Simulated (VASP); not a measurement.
# BaScO3 (Pm-3m) in VASP: notebook

BaScO3 is run at these levels: PBEsol; tasks: single point.

All numbers are computed with VASP 6.6.1; they aren't measurements. Logs are shortened: lines on timing, memory, paths and dates and some standing lists are left out, and cuts for length are marked.

## 1. The cell of the first run

Symmetry: Pm-3m, No. 221, cubic system. Conventional cell: a = 4.220 Å, b = 4.220 Å, c = 4.220 Å, α = 90.00°, β = 90.00°, γ = 90.00°. Within 3.9 Å of Ba (site symmetry m-3m) lie 12 O at 2.98 Å and 8 Sc at 3.65 Å. Within 2.8 Å of Sc (site symmetry m-3m) lie 6 O at 2.11 Å. Within 2.8 Å of O (site symmetry 4/mmm) lie 2 Sc at 2.11 Å.

## 2. Single point, PBEsol

Contents of INCAR:

```
SYSTEM = BaScO3
PREC = Accurate ; ENCUT = 600
EDIFF = 1E-6 ; ISMEAR = 1
SIGMA = 0.1 ; LREAL = .False.
LASPH = .True. ; NELM = 120
ALGO = Normal ; ISIF = 2
LWAVE = .False. ; LCHARG = .True.
GGA = PS ; LELF = .True.
LVHAR = .True. ; NBANDS = 28
GGA_COMPAT = .False.
```

Contents of KPOINTS:

```
regular mesh
0
Gamma
  5 5 5
  0 0 0
```

Contents of POSCAR:

```
BaScO3
1.0
    4.2196970000      0.0000000000      0.0000000000
    0.0000000000      4.2196970000      0.0000000000
    0.0000000000      0.0000000000      4.2196970000
Ba Sc O
1 1 3
Direct
    0.0000000000      0.0000000000      0.0000000000
    0.5000000000      0.5000000000      0.5000000000
    0.5000000000      0.5000000000      0.0000000000
    0.0000000000      0.5000000000      0.5000000000
    0.5000000000      0.0000000000      0.5000000000
```

Potentials or basis: VASP PAW PBE potentials, release 64 (Ba_sv, Sc_sv, O).

The run is started by

```sh
$ cat potpaw_PBE.64/Ba_sv/POTCAR potpaw_PBE.64/Sc_sv/POTCAR potpaw_PBE.64/O/POTCAR > POTCAR
$ mpirun -np 1 vasp_std > vasp.out
```

OUTCAR:

```text
SYSTEM = BaScO3
   PREC = Accurate
   ENCUT = 600
   EDIFF = 1E-6
   ISMEAR = 1
   LREAL = .False.
   LASPH = .True.
   NELM = 120
   ISIF = 2
   GGA = PS

 ion  position               nearest neighbor table
   1  0.000  0.000  0.000-   3 2.98   4 2.98   5 2.98   4 2.98   5 2.98   3 2.98   4 2.98   4 2.98
                             3 2.98   5 2.98   5 2.98   3 2.98   2 3.65   2 3.65   2 3.65   2 3.65
   2  0.500  0.500  0.500-   3 2.11   4 2.11   5 2.11   3 2.11   5 2.11   4 2.11   1 3.65   1 3.65
                             1 3.65   1 3.65   1 3.65   1 3.65   1 3.65   1 3.65
   3  0.500  0.500  0.000-   2 2.11   2 2.11   1 2.98   1 2.98   1 2.98   1 2.98
   4  0.000  0.500  0.500-   2 2.11   2 2.11   1 2.98   1 2.98   1 2.98   1 2.98
   5  0.500  0.000  0.500-   2 2.11   2 2.11   1 2.98   1 2.98   1 2.98   1 2.98

  LATTYP: Found a simple cubic cell.
 ALAT       =     4.2196970000

  Lattice vectors:

 A1 = (   4.2196970000,   0.0000000000,   0.0000000000)
 A2 = (   0.0000000000,   4.2196970000,   0.0000000000)
 A3 = (   0.0000000000,   0.0000000000,   4.2196970000)

Analysis of symmetry for initial positions (statically):
=====================================================================
 Subroutine PRICEL returns:
 Original cell was already a primitive cell.

 Routine SETGRP: Setting up the symmetry group for a
 simple cubic supercell.

 Subroutine GETGRP returns: Found 48 space group operations
 (whereof 48 operations were pure point group operations)
 out of a pool of 48 trial point group operations.

The static configuration has the point symmetry O_h .

Analysis of symmetry for dynamics (positions and initial velocities):
=====================================================================
 Subroutine PRICEL returns:
 Original cell was already a primitive cell.

 Routine SETGRP: Setting up the symmetry group for a
 simple cubic supercell.

 Subroutine GETGRP returns: Found 48 space group operations
 (whereof 48 operations were pure point group operations)
 out of a pool of 48 trial point group operations.

The dynamic configuration has the point symmetry O_h .

 Subroutine INISYM returns: Found 48 space group operations
 (whereof 48 operations are pure point group operations),
 and found     1 'primitive' translations

[... 81 lines left out ...]
   LSORBIT =      F    spin-orbit coupling
   LASPH  =      T    aspherical Exc in radial PAW
   ENCUT  =  600.0 eV  44.10 Ry    6.64 a.u.   8.43  8.43  8.43*2*pi/ulx,y,z
   NELM   =    120;   NELMIN=  2; NELMDL= -5     # of ELM steps
   EDIFF  = 0.1E-05   stopping-criterion for ELM
   LREAL  =      F    real-space projection
   EDIFFG = 0.1E-04   stopping-criterion for IOM
   NSW    =      0    number of steps for IOM
   IBRION =     -1    ionic relax: 0-MD 1-quasi-New 2-CG
   NFREE  =      0    steps in history (QN), initial steepest desc. (CG)
   ISIF   =      2    stress and relaxation
   ISYM   =      2    0-nonsym 1-usesym 2-fastsym
   POTIM  = 0.5000    time-step for ionic-motion
   TEBEG  =    0.0;   TEEND  =   0.0 temperature during run
   PSTRESS=    0.0 pullay stress
   NELECT =      39.0000    total number of electrons
   NUPDOWN=      -1.0000    fix difference up-down
   EMIN   =  10.00;   EMAX   =-10.00  energy-range for DOS
   EFERMI =   0.00;   METHOD = LEGACY
   ISMEAR =     1;   SIGMA  =   0.10  broadening in eV -4-tet -1-fermi 0-gaus
   EFERMI_NEDOS =   21; number of points for ismear=-14 and -15
   IALGO  =     38    algorithm
   IMIX   =      4    mixing-type and parameters
     AMIX     =   0.40;   BMIX     =  1.00
     AMIX_MAG =   1.60;   BMIX_MAG =  1.00
  volume/ion in A,a.u.               =      15.03       101.41
  Fermi-wavevector in a.u.,A,eV,Ry     =   1.315674  2.486264 23.551674  1.730999
  Thomas-Fermi vector in A             =   2.445840
   LORBIT       =      0    0 simple, 1 ext, 2 COOP (PROOUT), +10 PAW based schemes
   GGA     = PS    functional components
   LHFCALC =     F    Hartree Fock is set to
   AEXX    =    0.0000 exact exchange contribution
   IVDW    =     0    specifies the selected vdW correction
   LEPSILON=     F    determine dielectric tensor
   LRPA    =     F    only Hartree local field effects (RPA)
 non-spin polarized calculation
 Methfessel and Paxton  Order N= 1 SIGMA  =   0.10
  energy-cutoff  :      600.00
  volume of cell :       75.14
 maximum number of plane-waves:      2517
 NGX is ok and might be reduce to    36
   NGX = 17   NGY = 17   NGZ = 17

 number of electron      39.0000020 magnetization

 Free energy of the ion-electron system (eV)
  ---------------------------------------------------
  ext. energy  EPLUGINS =         0.00000000
  ---------------------------------------------------
  free energy    TOTEN  =       -38.54591185 eV

  energy without entropy =      -38.54302356  energy(sigma->0) =      -38.54494908

 E-fermi :   1.4881     XC(G=0): -10.6625

 val. band max:        1.3570937182   @ k =   0.2000   0.2000   0.0000
 cond. band min:       1.4987931276   @ k =   0.4000   0.4000   0.4000
 fundamental gap:      0.1416994094
 Fermi energy:         1.4880551987

 k-point     1 :       0.0000    0.0000    0.0000
  band No.  band energies     occupation
      1     -44.9122      2.00000
      2     -23.7124      2.00000
      3     -23.7124      2.00000
      4     -23.7124      2.00000
      5     -23.4900      2.00000
      6     -14.4922      2.00000
[... 299 lines left out ...]
     27      10.4742      0.00000
     28      10.4742      0.00000

------------------------ aborting loop because EDIFF is reached ----------------------------------------

  FORCE on cell =-STRESS in cart. coord.  units (eV):
  Direction    XX          YY          ZZ          XY          YZ          ZX
  --------------------------------------------------------------------------------------
  -------------------------------------------------------------------------------------
  Total       -2.3629719     -2.3629719     -2.3629719     -0.0000000     -0.0000000     -0.0000000
  in kB      -50.3877938    -50.3877938    -50.3877938     -0.0000000     -0.0000000     -0.0000000
  external PRESSURE =     -50.3877938 kB  Pullay stress =       0.0000000 kB

 VOLUME and BASIS-vectors are now :
 -----------------------------------------------------------------------------
  energy-cutoff  :      600.00
  volume of cell :       75.14
      direct lattice vectors                 reciprocal lattice vectors
     4.219697000  0.000000000  0.000000000     0.236983840  0.000000000  0.000000000
     0.000000000  4.219697000  0.000000000     0.000000000  0.236983840  0.000000000
     0.000000000  0.000000000  4.219697000     0.000000000  0.000000000  0.236983840

 POSITION                                       TOTAL-FORCE (eV/Angst)
 -----------------------------------------------------------------------------------
      0.00000      0.00000      0.00000         0.000000      0.000000      0.000000
      2.10985      2.10985      2.10985         0.000000      0.000000      0.000000
      2.10985      2.10985      0.00000         0.000000      0.000000      0.000000
      0.00000      2.10985      2.10985         0.000000      0.000000      0.000000
      2.10985      0.00000      2.10985         0.000000      0.000000      0.000000
 -----------------------------------------------------------------------------------
    total drift:                                0.000000      0.000000      0.000000

  FREE ENERGIE OF THE ION-ELECTRON SYSTEM (eV)
  ---------------------------------------------------
  free  energy   TOTEN  =       -38.5459118452 eV

  energy  without entropy=      -38.5430235551  energy(sigma->0) =      -38.54494908
```

stdout:

```text
POSCAR found type information on POSCAR BaScO
 POSCAR found :  3 types and       5 ions
 scaLAPACK will be used
 -----------------------------------------------------------------------------
|                                                                             |
|                                                                             |
|     You enforced a specific xc type in the INCAR file but a different       |
|     I HOPE YOU KNOW WHAT YOU ARE DOING!                                     |
|                                                                             |
 -----------------------------------------------------------------------------

 LDA part: xc-table for (Slater+PW92), standard interpolation
 POSCAR, INCAR and KPOINTS ok, starting setup
 FFT: planning ... GRIDC
 FFT: planning ... GRID_SOFT
 FFT: planning ... GRID
 WAVECAR not read
 entering main loop
```

It took 45 s on 1 thread of AMD EPYC 7R43 (Zen 3), shared host; peak memory 0.18 GiB.

What came out:

```yaml
Free_energy: -38.5459 eV
Pressure: -5.0 GPa
Band_gap_on_the_k_mesh: zero (an odd number of electrons rules out a gap without spin polarisation)
```

Caveat: the cell stands under tension; the PAW data sets were made with another functional, which shifts forces and pressure a little; spin-orbit coupling is left out, which moves the levels of the heavy elements; an odd number of electrons without spin polarisation forces a metal; a magnetic or distorted state may lie lower.

## 3. Single point, PBEsol

Contents of INCAR:

```
  PREC = Accurate
  ENCUT = 600
  EDIFF = 1E-6
  ISMEAR = 1
  SIGMA = 0.1
  LREAL = False
  LASPH = True
  NELM = 120
  ALGO = Normal
  ISIF = 2
  LWAVE = False
  LCHARG = False
  GGA = PS
  NBANDS = 28
  GGA_COMPAT = False
```

Contents of KPOINTS:

```
Automatic mesh
0
Gamma
  5 5 5
```

POSCAR is that of step 2.

Potentials or basis: VASP PAW PBE potentials, release 64 (Ba_sv, Sc_sv, O).

The run is started by

```sh
$ cat potpaw_PBE.64/Ba_sv/POTCAR potpaw_PBE.64/Sc_sv/POTCAR potpaw_PBE.64/O/POTCAR > POTCAR
$ mpirun -np 1 vasp_std > vasp.out
```

Run time: 46 s. Hardware: 1 thread of AMD EPYC 7R43 (Zen 3), shared host; peak memory 0.18 GiB.

It converged, with:

```yaml
Free_energy: -38.5459 eV
Pressure: -5.0 GPa
Band_gap_on_the_k_mesh: zero (an odd number of electrons rules out a gap without spin polarisation)
```

Levels at points of the mesh, in eV from the Fermi level:
```
           k point  band 16  band 17  band 18  band 19  band 20  band 21  band 22  band 23
(0.00, 0.00, 0.00)    -0.65    -0.65     0.16     0.16     0.16     4.36     4.36     4.36
```

Caveat: the cell stands under tension; the PAW data sets were made with another functional, which shifts forces and pressure a little; spin-orbit coupling is left out, which moves the levels of the heavy elements; an odd number of electrons without spin polarisation forces a metal; a magnetic or distorted state may lie lower.
